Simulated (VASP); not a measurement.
# AlFe3 (Pm-3m) in VASP: single point with LDA

Aim: the single point of AlFe3 with LDA.

All numbers are computed with VASP 6.6.1; they aren't measurements. Logs are shortened: lines on timing, memory, paths and dates and some standing lists are left out, and cuts for length are marked.

**1. The cell of the first run**

Symmetry: Pm-3m, No. 221, cubic system. The conventional cell has a = 3.639 Å, b = 3.639 Å, c = 3.639 Å, α = 90.00°, β = 90.00°, γ = 90.00°. Al (site symmetry m-3m) has 12 Fe at 2.57 Å within 3.4 Å. Within 3.4 Å of Fe (site symmetry 4/mmm) lie 4 Al at 2.57 Å and 8 Fe at 2.57 Å. Fe (site symmetry 4/mmm) has 4 Al at 2.57 Å and 8 Fe at 2.57 Å within 3.4 Å.

**2. Single point, LDA, collinear spin, antiferromagnetic start**

INCAR

```
SYSTEM = AlFe3
PREC     = Accurate       ! precision mode
ENCUT    = 520            ! plane-wave cutoff, eV
EDIFF    = 1E-6           ! SCF threshold, eV
ISMEAR   = -1             ! smearing method
SIGMA    = 0.05           ! smearing width, eV
LREAL    = .FALSE.        ! projectors in reciprocal space
LASPH    = .TRUE.         ! aspherical terms in the spheres
NELM     = 150            ! most SCF steps
ALGO     = Normal         ! electronic algorithm
ISIF     = 2              ! what is computed and relaxed
LWAVE    = .FALSE.        ! write WAVECAR
LCHARG   = .FALSE.        ! write CHGCAR
ISPIN    = 2              ! spin polarisation
MAGMOM   = 0 0 2.8 -2.8 2.8 -2.8 2.8 -2.8 ! initial moments
LORBIT   = 11             ! projections on sites
LMAXMIX  = 4              ! l up to which the mixer works
GGA      = CA             ! functional
NBANDS   = 41             ! bands
KPAR     = 4
```

KPOINTS

```
regular mesh
0
G
  12 6 12
  0 0 0
```

POSCAR

```
AlFe3
1.0
    3.6392911100      0.0000000000      0.0000000000
    0.0000000000      7.2785822200      0.0000000000
    0.0000000000      3.6392911100      3.6392911100
Al Fe
2 6
Direct
    0.0000000000      0.0000000000      0.0000000000
    0.0000000000      0.5000000000      0.0000000000
    0.0000000000      0.0000000000      0.5000000000
    0.0000000000      0.5000000000      0.5000000000
    0.5000000000      0.7500000000      0.5000000000
    0.5000000000      0.2500000000      0.5000000000
    0.5000000000      0.2500000000      0.0000000000
    0.5000000000      0.7500000000      0.0000000000
```

Potentials or basis: VASP PAW LDA potentials, release 64 (Al, Fe).

Started as:

```sh
$ cat potpaw_LDA.64/Al/POTCAR potpaw_LDA.64/Fe/POTCAR > POTCAR
$ mpirun -np 4 vasp_std > vasp.out
```

OUTCAR:

```text
SYSTEM = AlFe3
   PREC = Accurate
   ENCUT = 520
   EDIFF = 1E-6
   ISMEAR = -1
   LREAL = .FALSE.
   LASPH = .TRUE.
   NELM = 150
   ISIF = 2
   ISPIN = 2
   LORBIT = 11
   GGA = CA

 ion  position               nearest neighbor table
   1  0.000  0.000  0.000-   3 2.57   5 2.57   7 2.57   8 2.57   3 2.57   4 2.57   6 2.57   4 2.57
                             5 2.57   7 2.57   8 2.57   6 2.57
   2  0.000  0.500  0.000-   4 2.57   6 2.57   7 2.57   8 2.57   3 2.57   4 2.57   5 2.57   3 2.57
                             6 2.57   7 2.57   8 2.57   5 2.57
   3  0.000  0.000  0.500-   1 2.57   5 2.57   6 2.57   8 2.57   1 2.57   2 2.57   7 2.57   2 2.57
                             5 2.57   6 2.57   8 2.57   7 2.57
   4  0.000  0.500  0.500-   2 2.57   5 2.57   6 2.57   7 2.57   1 2.57   2 2.57   8 2.57   1 2.57
                             5 2.57   6 2.57   7 2.57   8 2.57
   5  0.500  0.750  0.500-   2 2.57   3 2.57   4 2.57   8 2.57   1 2.57   7 2.57   8 2.57   7 2.57
                             2 2.57   3 2.57   4 2.57   1 2.57
   6  0.500  0.250  0.500-   1 2.57   3 2.57   4 2.57   7 2.57   2 2.57   7 2.57   8 2.57   8 2.57
                             1 2.57   3 2.57   4 2.57   2 2.57
   7  0.500  0.250  0.000-   1 2.57   2 2.57   3 2.57   6 2.57   4 2.57   5 2.57   6 2.57   5 2.57
                             1 2.57   2 2.57   3 2.57   4 2.57
   8  0.500  0.750  0.000-   1 2.57   2 2.57   4 2.57   5 2.57   3 2.57   5 2.57   6 2.57   6 2.57
                             1 2.57   2 2.57   4 2.57   3 2.57

  LATTYP: Found a simple tetragonal cell.
 ALAT       =     5.1467348452
 C/A-ratio  =     0.7071067812

  Lattice vectors:

 A1 = (   0.0000000000,   3.6392911100,  -3.6392911100)
 A2 = (   0.0000000000,   3.6392911100,   3.6392911100)
 A3 = (   3.6392911100,   0.0000000000,   0.0000000000)

Analysis of symmetry for initial positions (statically):
=====================================================================
 Subroutine PRICEL returns following result:

  LATTYP: Found a simple cubic cell.
 ALAT       =     3.6392911100
[... 12 lines left out ...]
 Subroutine GETGRP returns: Found 16 space group operations
 (whereof 16 operations were pure point group operations)
 out of a pool of 16 trial point group operations.

The static configuration has the point symmetry D_4h.

Analysis of symmetry for dynamics (positions and initial velocities):
=====================================================================
 Subroutine PRICEL returns following result:

  LATTYP: Found a simple cubic cell.
 ALAT       =     3.6392911100
[... 12 lines left out ...]
 Subroutine GETGRP returns: Found 16 space group operations
 (whereof 16 operations were pure point group operations)
 out of a pool of 16 trial point group operations.

The dynamic configuration has the point symmetry D_4h.

Analysis of structural, dynamic, and magnetic symmetry:
=====================================================================
 Subroutine PRICEL returns following result:

  LATTYP: Found a simple cubic cell.
 ALAT       =     3.6392911100
[... 12 lines left out ...]
 Subroutine GETGRP returns: Found  4 space group operations
 (whereof  4 operations were pure point group operations)
 out of a pool of 16 trial point group operations.

The overall configuration has the point symmetry C_2v.

 Subroutine INISYM returns: Found  4 space group operations
 (whereof  4 operations are pure point group operations),
 and found     2 'primitive' translations

----------------------------------------------------------------------------------------

                                     Primitive cell

  volume of cell :      48.2004

  direct lattice vectors                    reciprocal lattice vectors
     3.639291110  0.000000000  0.000000000     0.274778788  0.000000000  0.000000000
     0.000000000  0.000000000 -3.639291110     0.000000000  0.000000000 -0.274778788
     0.000000000  3.639291110  0.000000000     0.000000000  0.274778788  0.000000000

  length of vectors
     3.639291110  3.639291110  3.639291110     0.274778788  0.274778788  0.274778788

  position of ions in fractional coordinates (direct lattice)
     0.000000000  0.000000000  0.000000000
     0.000000000  0.500000000  0.500000000
     0.500000000  0.500000000  0.000000000
     0.500000000  0.000000000  0.500000000

  ion indices of the primitive-cell ions
   primitive index   ion index
[... 65 lines left out ...]
   NGXF,Y,Z  is equivalent  to a cutoff of  25.58, 24.67, 25.84 a.u.
 SYSTEM =  AlFe3
   PREC   = accura    normal or accurate (medium, high low for compatibility)
   ISTART =      0    job   : 0-new  1-cont  2-samecut
   ICHARG =      2    charge: 1-file 2-atom 10-const
   ISPIN  =      2    spin polarized calculation?
   LNONCOLLINEAR =      F non collinear calculations
   LSORBIT =      F    spin-orbit coupling
   LASPH  =      T    aspherical Exc in radial PAW
   ENCUT  =  520.0 eV  38.22 Ry    6.18 a.u.   6.77 13.53  9.57*2*pi/ulx,y,z
   NELM   =    150;   NELMIN=  2; NELMDL= -5     # of ELM steps
   EDIFF  = 0.1E-05   stopping-criterion for ELM
   LREAL  =      F    real-space projection
   EDIFFG = 0.1E-04   stopping-criterion for IOM
   NSW    =      0    number of steps for IOM
   IBRION =     -1    ionic relax: 0-MD 1-quasi-New 2-CG
   NFREE  =      0    steps in history (QN), initial steepest desc. (CG)
   ISIF   =      2    stress and relaxation
   ISYM   =      2    0-nonsym 1-usesym 2-fastsym
   POTIM  = 0.5000    time-step for ionic-motion
   TEBEG  =    0.0;   TEEND  =   0.0 temperature during run
   PSTRESS=    0.0 pullay stress
   NELECT =      54.0000    total number of electrons
   NUPDOWN=      -1.0000    fix difference up-down
   EMIN   =  10.00;   EMAX   =-10.00  energy-range for DOS
   EFERMI =   0.00;   METHOD = LEGACY
   ISMEAR =    -1;   SIGMA  =   0.05  broadening in eV -4-tet -1-fermi 0-gaus
   EFERMI_NEDOS =   21; number of points for ismear=-14 and -15
   IALGO  =     38    algorithm
   IMIX   =      4    mixing-type and parameters
     AMIX     =   0.40;   BMIX     =  1.00
     AMIX_MAG =   1.60;   BMIX_MAG =  1.00
  volume/ion in A,a.u.               =      12.05        81.32
  Fermi-wavevector in a.u.,A,eV,Ry     =   1.349520  2.550223 24.778984  1.821204
  Thomas-Fermi vector in A             =   2.477100
   LORBIT       =     11    0 simple, 1 ext, 2 COOP (PROOUT), +10 PAW based schemes
   GGA     = CA    functional components
   LHFCALC =     F    Hartree Fock is set to
   AEXX    =    0.0000 exact exchange contribution
   IVDW    =     0    specifies the selected vdW correction
   LEPSILON=     F    determine dielectric tensor
   LRPA    =     F    only Hartree local field effects (RPA)
 spin polarized calculation
  energy-cutoff  :      520.00
  volume of cell :       96.40
 maximum number of plane-waves:      2617
 NGX is ok and might be reduce to    28
   NGX = 13   NGY = 27   NGZ = 19

 number of electron      53.9999991 magnetization      -0.0000000

 number of electron      53.9999991 magnetization       0.0000000

 Free energy of the ion-electron system (eV)
  ---------------------------------------------------
  ext. energy  EPLUGINS =         0.00000000
  ---------------------------------------------------
  free energy    TOTEN  =       -64.04700724 eV

  energy without entropy =      -63.94788004  energy(sigma->0) =      -63.99744364

 E-fermi :   6.5735     XC(G=0): -12.6975

 val. band max:        6.5727414791   @ k =   0.4167   0.5000   0.0833
 cond. band min:       6.5747718590   @ k =   0.1667   0.3333   0.4167
 fundamental gap:      0.0020303799
 Fermi energy:         6.5734565882

 spin component 1

 k-point     1 :       0.0000    0.0000    0.0000
  band No.  band energies     occupation
      1      -2.9342      1.00000
      2       1.0155      1.00000
      3       1.9131      1.00000
      4       1.9384      1.00000
      5       2.1451      1.00000
      6       3.0685      1.00000
[... 997 lines left out ...]
     38      10.1487      0.00000
     39      11.7139      0.00000

 [... further k-points ...]

 spin component 2

 k-point     1 :       0.0000    0.0000    0.0000
  band No.  band energies     occupation
      1      -2.9342      1.00000
      2       1.0155      1.00000
      3       1.9131      1.00000
      4       1.9384      1.00000
      5       2.1451      1.00000
      6       3.0685      1.00000
[... 997 lines left out ...]
     38      10.1487      0.00000
     39      11.7139      0.00000

 [... further k-points ...]

 [bands above 39 left out]

------------------------ aborting loop because EDIFF is reached ----------------------------------------

  FORCE on cell =-STRESS in cart. coord.  units (eV):
  Direction    XX          YY          ZZ          XY          YZ          ZX
  --------------------------------------------------------------------------------------
  -------------------------------------------------------------------------------------
  Total      -11.4316325     -9.9296224     -9.9296224      0.0000000      2.0102228      0.0000000
  in kB     -189.9933732   -165.0300119   -165.0300119      0.0000000     33.4098395      0.0000000
  external PRESSURE =    -173.3511323 kB  Pullay stress =       0.0000000 kB

 VOLUME and BASIS-vectors are now :
 -----------------------------------------------------------------------------
  energy-cutoff  :      520.00
  volume of cell :       96.40
      direct lattice vectors                 reciprocal lattice vectors
     3.639291110  0.000000000  0.000000000     0.274778788  0.000000000  0.000000000
     0.000000000  7.278582220  0.000000000     0.000000000  0.137389394 -0.137389394
     0.000000000  3.639291110  3.639291110     0.000000000  0.000000000  0.274778788

 POSITION                                       TOTAL-FORCE (eV/Angst)
 -----------------------------------------------------------------------------------
      0.00000      0.00000      0.00000         0.000000      0.036799      0.036799
      0.00000      3.63929      0.00000         0.000000      0.036799      0.036799
      0.00000      1.81965      1.81965         0.000000     -0.497150     -0.497150
      0.00000      5.45894      1.81965         0.000000     -0.497150     -0.497150
      1.81965      7.27858      1.81965         0.000000      0.342513      0.117837
      1.81965      3.63929      1.81965         0.000000      0.342513      0.117837
      1.81965      1.81965      0.00000        -0.000000      0.117837      0.342513
      1.81965      5.45894      0.00000        -0.000000      0.117837      0.342513
 -----------------------------------------------------------------------------------
    total drift:                                0.000000      0.000027      0.000027

  FREE ENERGIE OF THE ION-ELECTRON SYSTEM (eV)
  ---------------------------------------------------
  free  energy   TOTEN  =       -64.0470072444 eV

  energy  without entropy=      -63.9478800358  energy(sigma->0) =      -63.99744364

 total charge

# of ion       s       p       d       tot
------------------------------------------
    1        0.415   0.425   0.000   0.840
    2        0.415   0.425   0.000   0.840
    3        0.470   0.510   6.272   7.252
    4        0.470   0.510   6.272   7.252
    5        0.466   0.507   6.288   7.261
    6        0.466   0.507   6.288   7.261
    7        0.466   0.507   6.288   7.261
    8        0.466   0.507   6.288   7.261
--------------------------------------------------
tot          3.634   3.897  37.696  45.228

 magnetization (x)

# of ion       s       p       d       tot
------------------------------------------
    1        0.001   0.001   0.000   0.001
    2       -0.001  -0.001   0.000  -0.001
    3        0.012   0.007   1.866   1.884
    4       -0.012  -0.007  -1.866  -1.884
    5        0.008   0.011   1.667   1.686
    6       -0.008  -0.011  -1.667  -1.686
    7        0.008   0.011   1.667   1.686
    8       -0.008  -0.011  -1.667  -1.686
--------------------------------------------------
tot          0.000   0.000  -0.000  -0.000
```

Wall time 8.7 min (4 MPI ranks of Intel Xeon Platinum 8259CL at 2.50GHz (Skylake/Cascade Lake), shared host); peak memory 0.88 GiB.

What came out:

| Property | Result |
| --- | --- |
| Free energy | -64.0470 eV |
| Pressure | -17.3 GPa |
| Band gap on the k mesh | zero (filled and empty bands overlap) |
| Net moment | 0.00 μB per cell |
| Site moments | Al +0.00, -0.00; Fe +1.88, -1.88, +1.69, -1.69 μB |
| Valence electrons inside the program's atomic spheres | Al 0.84; Fe 7.25, 7.26 |

Stress tensor (GPa, compression positive):
```
-19.00   0.00   0.00
  0.00 -16.50   3.34
  0.00   3.34 -16.50
```

Levels at points of the mesh, in eV from the Fermi level:
Spin up:
```tsv
k point	band 25	band 26	band 27	band 28	band 29	band 30
(0.00, 0.00, 0.00)	-0.17	0.41	0.48	0.57	0.61	0.89
(0.50, 0.00, 0.00)	-0.51	-0.37	-0.14	0.02	0.16	0.18
(0.00, 0.50, 0.00)	-0.30	-0.07	0.03	0.10	0.50	0.63
(0.00, 0.50, 0.50)	-0.32	0.07	0.09	0.26	0.42	0.54
(0.50, 0.50, 0.00)	-0.34	-0.29	-0.26	0.04	0.15	0.24
(0.50, 0.50, 0.50)	-0.47	-0.37	-0.12	0.18	0.20	0.29
(0.00, 0.00, 0.50)	-0.49	-0.24	-0.22	-0.20	0.05	0.12
(0.50, 0.00, 0.50)	-0.54	-0.54	-0.21	-0.18	0.03	0.05
```
Spin down:
| k point | band 25 | band 26 | band 27 | band 28 | band 29 | band 30 |
| --- | --- | --- | --- | --- | --- | --- |
| (0.00, 0.00, 0.00) | -0.17 | 0.41 | 0.48 | 0.57 | 0.61 | 0.89 |
| (0.50, 0.00, 0.00) | -0.51 | -0.37 | -0.14 | 0.02 | 0.16 | 0.18 |
| (0.00, 0.50, 0.00) | -0.30 | -0.07 | 0.03 | 0.10 | 0.50 | 0.63 |
| (0.00, 0.50, 0.50) | -0.32 | 0.07 | 0.09 | 0.26 | 0.42 | 0.54 |
| (0.50, 0.50, 0.00) | -0.34 | -0.29 | -0.26 | 0.04 | 0.15 | 0.24 |
| (0.50, 0.50, 0.50) | -0.47 | -0.37 | -0.12 | 0.18 | 0.20 | 0.29 |
| (0.00, 0.00, 0.50) | -0.49 | -0.24 | -0.22 | -0.20 | 0.05 | 0.12 |
| (0.50, 0.00, 0.50) | -0.54 | -0.54 | -0.21 | -0.18 | 0.03 | 0.05 |
